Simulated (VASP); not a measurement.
# GdSi2 (GdSi2 (C2/c)) (C2/c) in VASP: single point with PBEsol

Aim: the single point of GdSi2 (GdSi2 (C2/c)) with PBEsol.

All numbers are computed with VASP 6.6.1; they aren't measurements. Logs are shortened: lines on timing, memory, paths and dates and some standing lists are left out, and cuts for length are marked.

## (1) The cell of the first run

The typed cell holds 6 atoms: a = 4.000 Å, b = 4.000 Å, c = 7.611 Å, α = 105.27°, β = 105.27°, γ = 89.97°.

## (2) Single point, PBEsol, collinear spin, ferromagnetic start

INCAR

```
PREC = Accurate
ENCUT = 520
EDIFF = 1E-7
ISMEAR = -1
SIGMA = 0.05
LREAL = False
LASPH = True
NELM = 150
ALGO = Normal
ISIF = 2
LWAVE = False
LCHARG = False
ISPIN = 2
MAGMOM = 7 7 0 0 0 0
LORBIT = 11
LMAXMIX = 6
GGA = PS
NBANDS = 39
KPAR = 4
```

KPOINTS

```
regular mesh
0
Gamma
  10 10 6
```

POSCAR

```
GdSi2
1.0
    2.8291893346     -2.8278201057     -0.0095335535
    2.8291893346      2.8278201057     -0.0095335535
   -2.8095117020      0.0000000000      7.0738299395
Gd Si
2 4
Direct
    0.3749865423      0.6250134577      0.2500000000
    0.6250134577      0.3749865423      0.7500000000
    0.2078257015      0.9578624662      0.9157333432
    0.9578624662      0.2078257015      0.4157333432
    0.0421375338      0.7921742985      0.5842666568
    0.7921742985      0.0421375338      0.0842666568
```

Potentials or basis: VASP PAW PBE potentials, release 64 (Gd, Si).

The run is started by

```console
> cat potpaw_PBE.64/Gd/POTCAR potpaw_PBE.64/Si/POTCAR > POTCAR
> mpirun -np 4 vasp_std > vasp.out
```

OUTCAR:

```text
PREC = Accurate
   ENCUT = 520
   EDIFF = 1E-7
   ISMEAR = -1
   LREAL = False
   LASPH = True
   NELM = 150
   ISIF = 2
   ISPIN = 2
   LORBIT = 11
   GGA = PS

 ion  position               nearest neighbor table
   1  0.375  0.625  0.250-   4 3.06   6 3.06   6 3.06   4 3.06   4 3.06   6 3.06   6 3.06   4 3.06
                             3 3.09   5 3.09   5 3.10   3 3.10
   2  0.625  0.375  0.750-   3 3.06   5 3.06   3 3.06   5 3.06   3 3.06   5 3.06   5 3.06   3 3.06
                             6 3.09   4 3.09   4 3.10   6 3.10
   3  0.208  0.958  0.916-   6 2.33   6 2.33   5 2.34   2 3.06   2 3.06   2 3.06   2 3.06   1 3.09
                             1 3.10
   4  0.958  0.208  0.416-   5 2.33   5 2.33   6 2.34   1 3.06   1 3.06   1 3.06   1 3.06   2 3.09
                             2 3.10
   5  0.042  0.792  0.584-   4 2.33   4 2.33   3 2.34   2 3.06   2 3.06   2 3.06   2 3.06   1 3.09
                             1 3.10
   6  0.792  0.042  0.084-   3 2.33   3 2.33   4 2.34   1 3.06   1 3.06   1 3.06   1 3.06   2 3.09
                             2 3.10

  Warning from LATTYP: Got some problem with cell dimensions!
  Tried to take original basis but could not verify dimensions!
  LATTYP: Found a base centered monoclinic cell.
 ALAT       =     5.6584107944
 B/A-ratio  =     0.9995103602
 C/A-ratio  =     1.3445942579
 COS(beta)  =    -0.3713169547

  Lattice vectors:

 A1 = (  -2.8291893346,   2.8278201057,   0.0095335535)
 A2 = (  -2.8291893346,  -2.8278201057,   0.0095335535)
 A3 = (   2.8488669672,   0.0000000000,   7.0547628325)

Analysis of symmetry for initial positions (statically):
=====================================================================
 Subroutine PRICEL returns:
 Original cell was already a primitive cell.

 Routine SETGRP: Setting up the symmetry group for a
 base centered monoclinic supercell.

 Subroutine GETGRP returns: Found  4 space group operations
 (whereof  2 operations were pure point group operations)
 out of a pool of  4 trial point group operations.

The static configuration has the point symmetry S_2 .
 The point group associated with its full space group is C_2h.

Analysis of symmetry for dynamics (positions and initial velocities):
=====================================================================
 Subroutine PRICEL returns:
 Original cell was already a primitive cell.

 Routine SETGRP: Setting up the symmetry group for a
 base centered monoclinic supercell.

 Subroutine GETGRP returns: Found  4 space group operations
 (whereof  2 operations were pure point group operations)
 out of a pool of  4 trial point group operations.

The dynamic configuration has the point symmetry S_2 .
 The point group associated with its full space group is C_2h.

Analysis of structural, dynamic, and magnetic symmetry:
=====================================================================
 Subroutine PRICEL returns:
 Original cell was already a primitive cell.

 Routine SETGRP: Setting up the symmetry group for a
 base centered monoclinic supercell.

 Subroutine GETGRP returns: Found  4 space group operations
 (whereof  2 operations were pure point group operations)
 out of a pool of  4 trial point group operations.

The overall configuration has the point symmetry S_2 .
 The point group associated with its full space group is C_2h.

 Subroutine INISYM returns: Found  4 space group operations
 (whereof  2 operations are pure point group operations),
 and found     1 'primitive' translations

----------------------------------------------------------------------------------------

                                     Primitive cell

  volume of cell :     113.0360

  direct lattice vectors                    reciprocal lattice vectors
     2.829189335 -2.827820106 -0.009533553     0.176965912 -0.176814642  0.070285518
     2.829189335  2.827820106 -0.009533553     0.176965912  0.176814642  0.070285518
    -2.809511702  0.000000000  7.073829940     0.000477002  0.000000000  0.141555586

  length of vectors
     4.000121214  4.000121214  7.611335364     0.259846889  0.259846889  0.141556390

  position of ions in fractional coordinates (direct lattice)
     0.374986542  0.625013458  0.250000000
     0.625013458  0.374986542  0.750000000
     0.207825701  0.957862466  0.915733343
     0.957862466  0.207825701  0.415733343
     0.042137534  0.792174299  0.584266657
     0.792174299  0.042137534  0.084266657

  ion indices of the primitive-cell ions
   primitive index   ion index
                 1           1
                 2           2
                 3           3
                 4           4
                 5           5
                 6           6

----------------------------------------------------------------------------------------

 KPOINTS: regular mesh

Automatic generation of k-mesh.
 Grid dimensions read from file:
 generate k-points for:   10   10    6

 Generating k-lattice:

  Cartesian coordinates                     Fractional coordinates (reciprocal lattice)
     0.017696591 -0.017681464  0.007028552     0.100000000 -0.000000000  0.000000000
     0.017696591  0.017681464  0.007028552    -0.000000000  0.100000000  0.000000000
     0.000079500  0.000000000  0.023592598    -0.000000000 -0.000000000  0.166666667

  Length of vectors
     0.025984689  0.025984689  0.023592732

  Shift w.r.t. Gamma in fractional coordinates (k-lattice)
     0.000000000  0.000000000  0.000000000

 Subroutine IBZKPT returns following result:
 ===========================================

 Found    172 irreducible k-points:

 Following reciprocal coordinates:
            Coordinates               Weight
  0.000000  0.000000  0.000000      1.000000
  0.100000 -0.000000  0.000000      4.000000
  0.200000 -0.000000  0.000000      4.000000
  0.300000  0.000000  0.000000      4.000000
  0.400000  0.000000  0.000000      4.000000
  0.500000  0.000000  0.000000      2.000000
[... 16 lines left out ...]
  0.300000  0.300000  0.000000      2.000000
  0.400000  0.300000  0.000000      4.000000
 [... further k-points ...]
   k-points           NKPTS =    172   k-points in BZ     NKDIM =    172   number of bands    NBANDS=     39
   number of dos      NEDOS =    301   number of ions     NIONS =      6
   total plane-waves  NPLWV =  54000
   dimension x,y,z NGX =    30 NGY =   30 NGZ =   60
   dimension x,y,z NGXF=    60 NGYF=   60 NGZF=  120
   ions per type =               2   4
   NGX,Y,Z   is equivalent  to a cutoff of  12.47, 12.47, 13.11 a.u.
   NGXF,Y,Z  is equivalent  to a cutoff of  24.94, 24.94, 26.21 a.u.
 SYSTEM =  unknown system
   PREC   = accura    normal or accurate (medium, high low for compatibility)
   ISTART =      0    job   : 0-new  1-cont  2-samecut
   ICHARG =      2    charge: 1-file 2-atom 10-const
   ISPIN  =      2    spin polarized calculation?
   LNONCOLLINEAR =      F non collinear calculations
   LSORBIT =      F    spin-orbit coupling
   LASPH  =      T    aspherical Exc in radial PAW
   ENCUT  =  520.0 eV  38.22 Ry    6.18 a.u.   7.44  7.44 14.15*2*pi/ulx,y,z
   NELM   =    150;   NELMIN=  2; NELMDL= -5     # of ELM steps
   EDIFF  = 0.1E-06   stopping-criterion for ELM
   LREAL  =      F    real-space projection
   EDIFFG = 0.1E-05   stopping-criterion for IOM
   NSW    =      0    number of steps for IOM
   IBRION =     -1    ionic relax: 0-MD 1-quasi-New 2-CG
   NFREE  =      0    steps in history (QN), initial steepest desc. (CG)
   ISIF   =      2    stress and relaxation
   ISYM   =      2    0-nonsym 1-usesym 2-fastsym
   POTIM  = 0.5000    time-step for ionic-motion
   TEBEG  =    0.0;   TEEND  =   0.0 temperature during run
   PSTRESS=    0.0 pullay stress
   NELECT =      52.0000    total number of electrons
   NUPDOWN=      -1.0000    fix difference up-down
   EMIN   =  10.00;   EMAX   =-10.00  energy-range for DOS
   EFERMI =   0.00;   METHOD = LEGACY
   ISMEAR =    -1;   SIGMA  =   0.05  broadening in eV -4-tet -1-fermi 0-gaus
   EFERMI_NEDOS =   21; number of points for ismear=-14 and -15
   IALGO  =     38    algorithm
   IMIX   =      4    mixing-type and parameters
     AMIX     =   0.40;   BMIX     =  1.00
     AMIX_MAG =   1.60;   BMIX_MAG =  1.00
  volume/ion in A,a.u.               =      18.84       127.13
  Fermi-wavevector in a.u.,A,eV,Ry     =   1.263777  2.388192 21.730295  1.597132
  Thomas-Fermi vector in A             =   2.397116
   LORBIT       =     11    0 simple, 1 ext, 2 COOP (PROOUT), +10 PAW based schemes
   GGA     = PS    functional components
   LHFCALC =     F    Hartree Fock is set to
   AEXX    =    0.0000 exact exchange contribution
   IVDW    =     0    specifies the selected vdW correction
   LEPSILON=     F    determine dielectric tensor
   LRPA    =     F    only Hartree local field effects (RPA)
 spin polarized calculation
  energy-cutoff  :      520.00
  volume of cell :      113.04
 maximum number of plane-waves:      3099
 NGX is ok and might be reduce to    30
   NGX = 15   NGY = 15   NGZ = 29

 number of electron      51.9999980 magnetization      13.5855459

 Free energy of the ion-electron system (eV)
  ---------------------------------------------------
  ext. energy  EPLUGINS =         0.00000000
  ---------------------------------------------------
  free energy    TOTEN  =       -51.11243026 eV

  energy without entropy =      -51.08519741  energy(sigma->0) =      -51.09881384

 E-fermi :   6.9442     XC(G=0): -11.0569

 val. band max:        6.9438418025   @ k =   0.1000   0.0000   0.3333
 cond. band min:       6.9460319842   @ k =  -0.3000  -0.0000   0.1667
 fundamental gap:      0.0021901817
 Fermi energy:         6.9442225156

 spin component 1

 k-point     1 :       0.0000    0.0000    0.0000
  band No.  band energies     occupation
      1     -37.8573      1.00000
      2     -37.8477      1.00000
      3     -15.4914      1.00000
      4     -15.2793      1.00000
      5     -15.2790      1.00000
      6     -15.2724      1.00000
[... 30 lines left out ...]
     37       8.9946      0.00000
     38       8.9978      0.00000
[... 941 lines left out ...]
     37       9.5524      0.00000
     38      10.2937      0.00000

 [... further k-points ...]

 spin component 2

 k-point     1 :       0.0000    0.0000    0.0000
  band No.  band energies     occupation
      1     -34.8012      1.00000
      2     -34.7877      1.00000
      3     -13.4214      1.00000
      4     -13.1200      1.00000
      5     -13.1190      1.00000
      6     -13.1126      1.00000
[... 30 lines left out ...]
     37       9.5724      0.00000
     38       9.5777      0.00000
[... 941 lines left out ...]
     37      10.0688      0.00000
     38      10.7899      0.00000

 [... further k-points ...]

 [bands above 38 left out]

------------------------ aborting loop because EDIFF is reached ----------------------------------------

  FORCE on cell =-STRESS in cart. coord.  units (eV):
  Direction    XX          YY          ZZ          XY          YZ          ZX
  --------------------------------------------------------------------------------------
  -------------------------------------------------------------------------------------
  Total        0.0634235      0.0663906      0.0633566      0.0000000      0.0000000      0.0079180
  in kB        0.8989670      0.9410230      0.8980186      0.0000000      0.0000000      0.1122298
  external PRESSURE =       0.9126695 kB  Pullay stress =       0.0000000 kB

 VOLUME and BASIS-vectors are now :
 -----------------------------------------------------------------------------
  energy-cutoff  :      520.00
  volume of cell :      113.04
      direct lattice vectors                 reciprocal lattice vectors
     2.829189335 -2.827820106 -0.009533553     0.176965912 -0.176814642  0.070285518
     2.829189335  2.827820106 -0.009533553     0.176965912  0.176814642  0.070285518
    -2.809511702  0.000000000  7.073829940     0.000477002  0.000000000  0.141555586

 POSITION                                       TOTAL-FORCE (eV/Angst)
 -----------------------------------------------------------------------------------
      2.12681      0.70703      1.75892        -0.000000      0.001688     -0.000000
      0.72206     -0.70703      5.29584        -0.000000     -0.001688     -0.000000
      0.72519      2.12097      6.46663        -0.002983      0.000829     -0.000661
      2.12994     -2.12097      2.92971        -0.002983     -0.000829     -0.000661
      0.71892      2.12097      4.12505         0.002983      0.000829      0.000661
      2.12368     -2.12097      0.58813         0.002983     -0.000829      0.000661
 -----------------------------------------------------------------------------------
    total drift:                               -0.000000     -0.000000      0.000000

  FREE ENERGIE OF THE ION-ELECTRON SYSTEM (eV)
  ---------------------------------------------------
  free  energy   TOTEN  =       -51.1124302636 eV

  energy  without entropy=      -51.0851974123  energy(sigma->0) =      -51.09881384

 total charge

# of ion       s       p       d       f       tot
--------------------------------------------------
    1        2.016   5.581   0.602   7.047  15.246
    2        2.016   5.581   0.602   7.047  15.246
    3        0.757   0.928   0.000   0.000   1.685
    4        0.757   0.928   0.000   0.000   1.685
    5        0.757   0.928   0.000   0.000   1.685
    6        0.757   0.928   0.000   0.000   1.685
--------------------------------------------------
tot          7.061  14.875   1.204  14.094  37.233

 magnetization (x)

# of ion       s       p       d       f       tot
--------------------------------------------------
    1       -0.006  -0.073   0.066   6.721   6.708
    2       -0.006  -0.073   0.066   6.721   6.708
    3       -0.009  -0.022   0.000   0.000  -0.031
    4       -0.009  -0.022   0.000   0.000  -0.031
    5       -0.009  -0.022   0.000   0.000  -0.031
    6       -0.009  -0.022   0.000   0.000  -0.031
--------------------------------------------------
tot         -0.049  -0.233   0.133  13.441  13.292
```

It took 25 min on 4 MPI ranks of Intel Xeon Platinum 8375C at 2.90GHz (Ice Lake), shared host; peak memory 1.1 GiB.

What came out:

```yaml
Free_energy: -51.1124 eV
Pressure: 0.1 GPa
Largest_force: 0.003 eV/Å
Net_moment: 13.59 μB per cell
Site_moments: Gd +6.71; Si -0.03 μB
Valence_electrons_inside_the_program's_atomic_spheres: Gd 15.25; Si 1.69
```

Forces on the atoms (eV/Å):
```
Gd   0.000  0.002  0.000
Gd   0.000 -0.002  0.000
Si  -0.003  0.001 -0.001
Si  -0.003 -0.001 -0.001
Si   0.003  0.001  0.001
Si   0.003 -0.001  0.001
```

Levels at points of the mesh, in eV from the Fermi level:
Spin up:
```csv
k point,band 29,band 30,band 31,band 32,band 33,band 34,band 35,band 36,band 37,band 38
"(0.00, 0.00, 0.00)",-2.46,-2.26,-2.26,-1.23,-0.35,-0.14,1.07,1.52,2.05,2.05
"(0.50, 0.00, 0.00)",-3.80,-2.05,-1.74,-1.41,-0.54,-0.22,0.66,1.98,2.05,2.64
"(0.50, 0.50, 0.00)",-3.50,-3.50,-2.75,-2.74,0.51,0.52,2.46,2.46,3.70,3.70
"(0.00, 0.00, 0.50)",-2.31,-2.31,-2.27,-2.27,1.27,1.27,1.65,1.65,1.97,1.97
"(0.50, 0.00, 0.50)",-3.80,-2.05,-1.73,-1.41,-0.54,-0.22,0.66,1.98,2.05,2.63
"(0.50, 0.50, 0.50)",-3.50,-3.50,-2.74,-2.74,0.52,0.52,2.46,2.46,3.70,3.70
```
Spin down:
```
           k point  band 15  band 16  band 17  band 18  band 19  band 20  band 21  band 22  band 23  band 24
(0.00, 0.00, 0.00)    -2.36    -2.31    -2.31    -0.89    -0.77    -0.60     0.36     0.58     0.58     0.59
(0.50, 0.00, 0.00)    -3.92    -1.93    -1.81    -1.24    -0.86    -0.35     0.50     0.63     0.76     0.83
(0.50, 0.50, 0.00)    -3.32    -3.32    -2.56    -2.56     0.08     0.09     0.71     0.71     0.83     0.83
(0.00, 0.00, 0.50)    -2.34    -2.34    -2.08    -2.08     0.14     0.14     0.48     0.48     0.75     0.75
(0.50, 0.00, 0.50)    -3.92    -1.93    -1.81    -1.23    -0.86    -0.34     0.50     0.63     0.76     0.83
(0.50, 0.50, 0.50)    -3.33    -3.33    -2.56    -2.56     0.09     0.09     0.71     0.71     0.83     0.83
```

Caveat: the PAW data sets were made with another functional, which shifts forces and pressure a little; spin-orbit coupling is left out, which moves the levels of the heavy elements; without U or exact exchange the f levels are misplaced, which can shift volumes. The state reached can hang on the start; a lower one may exist.
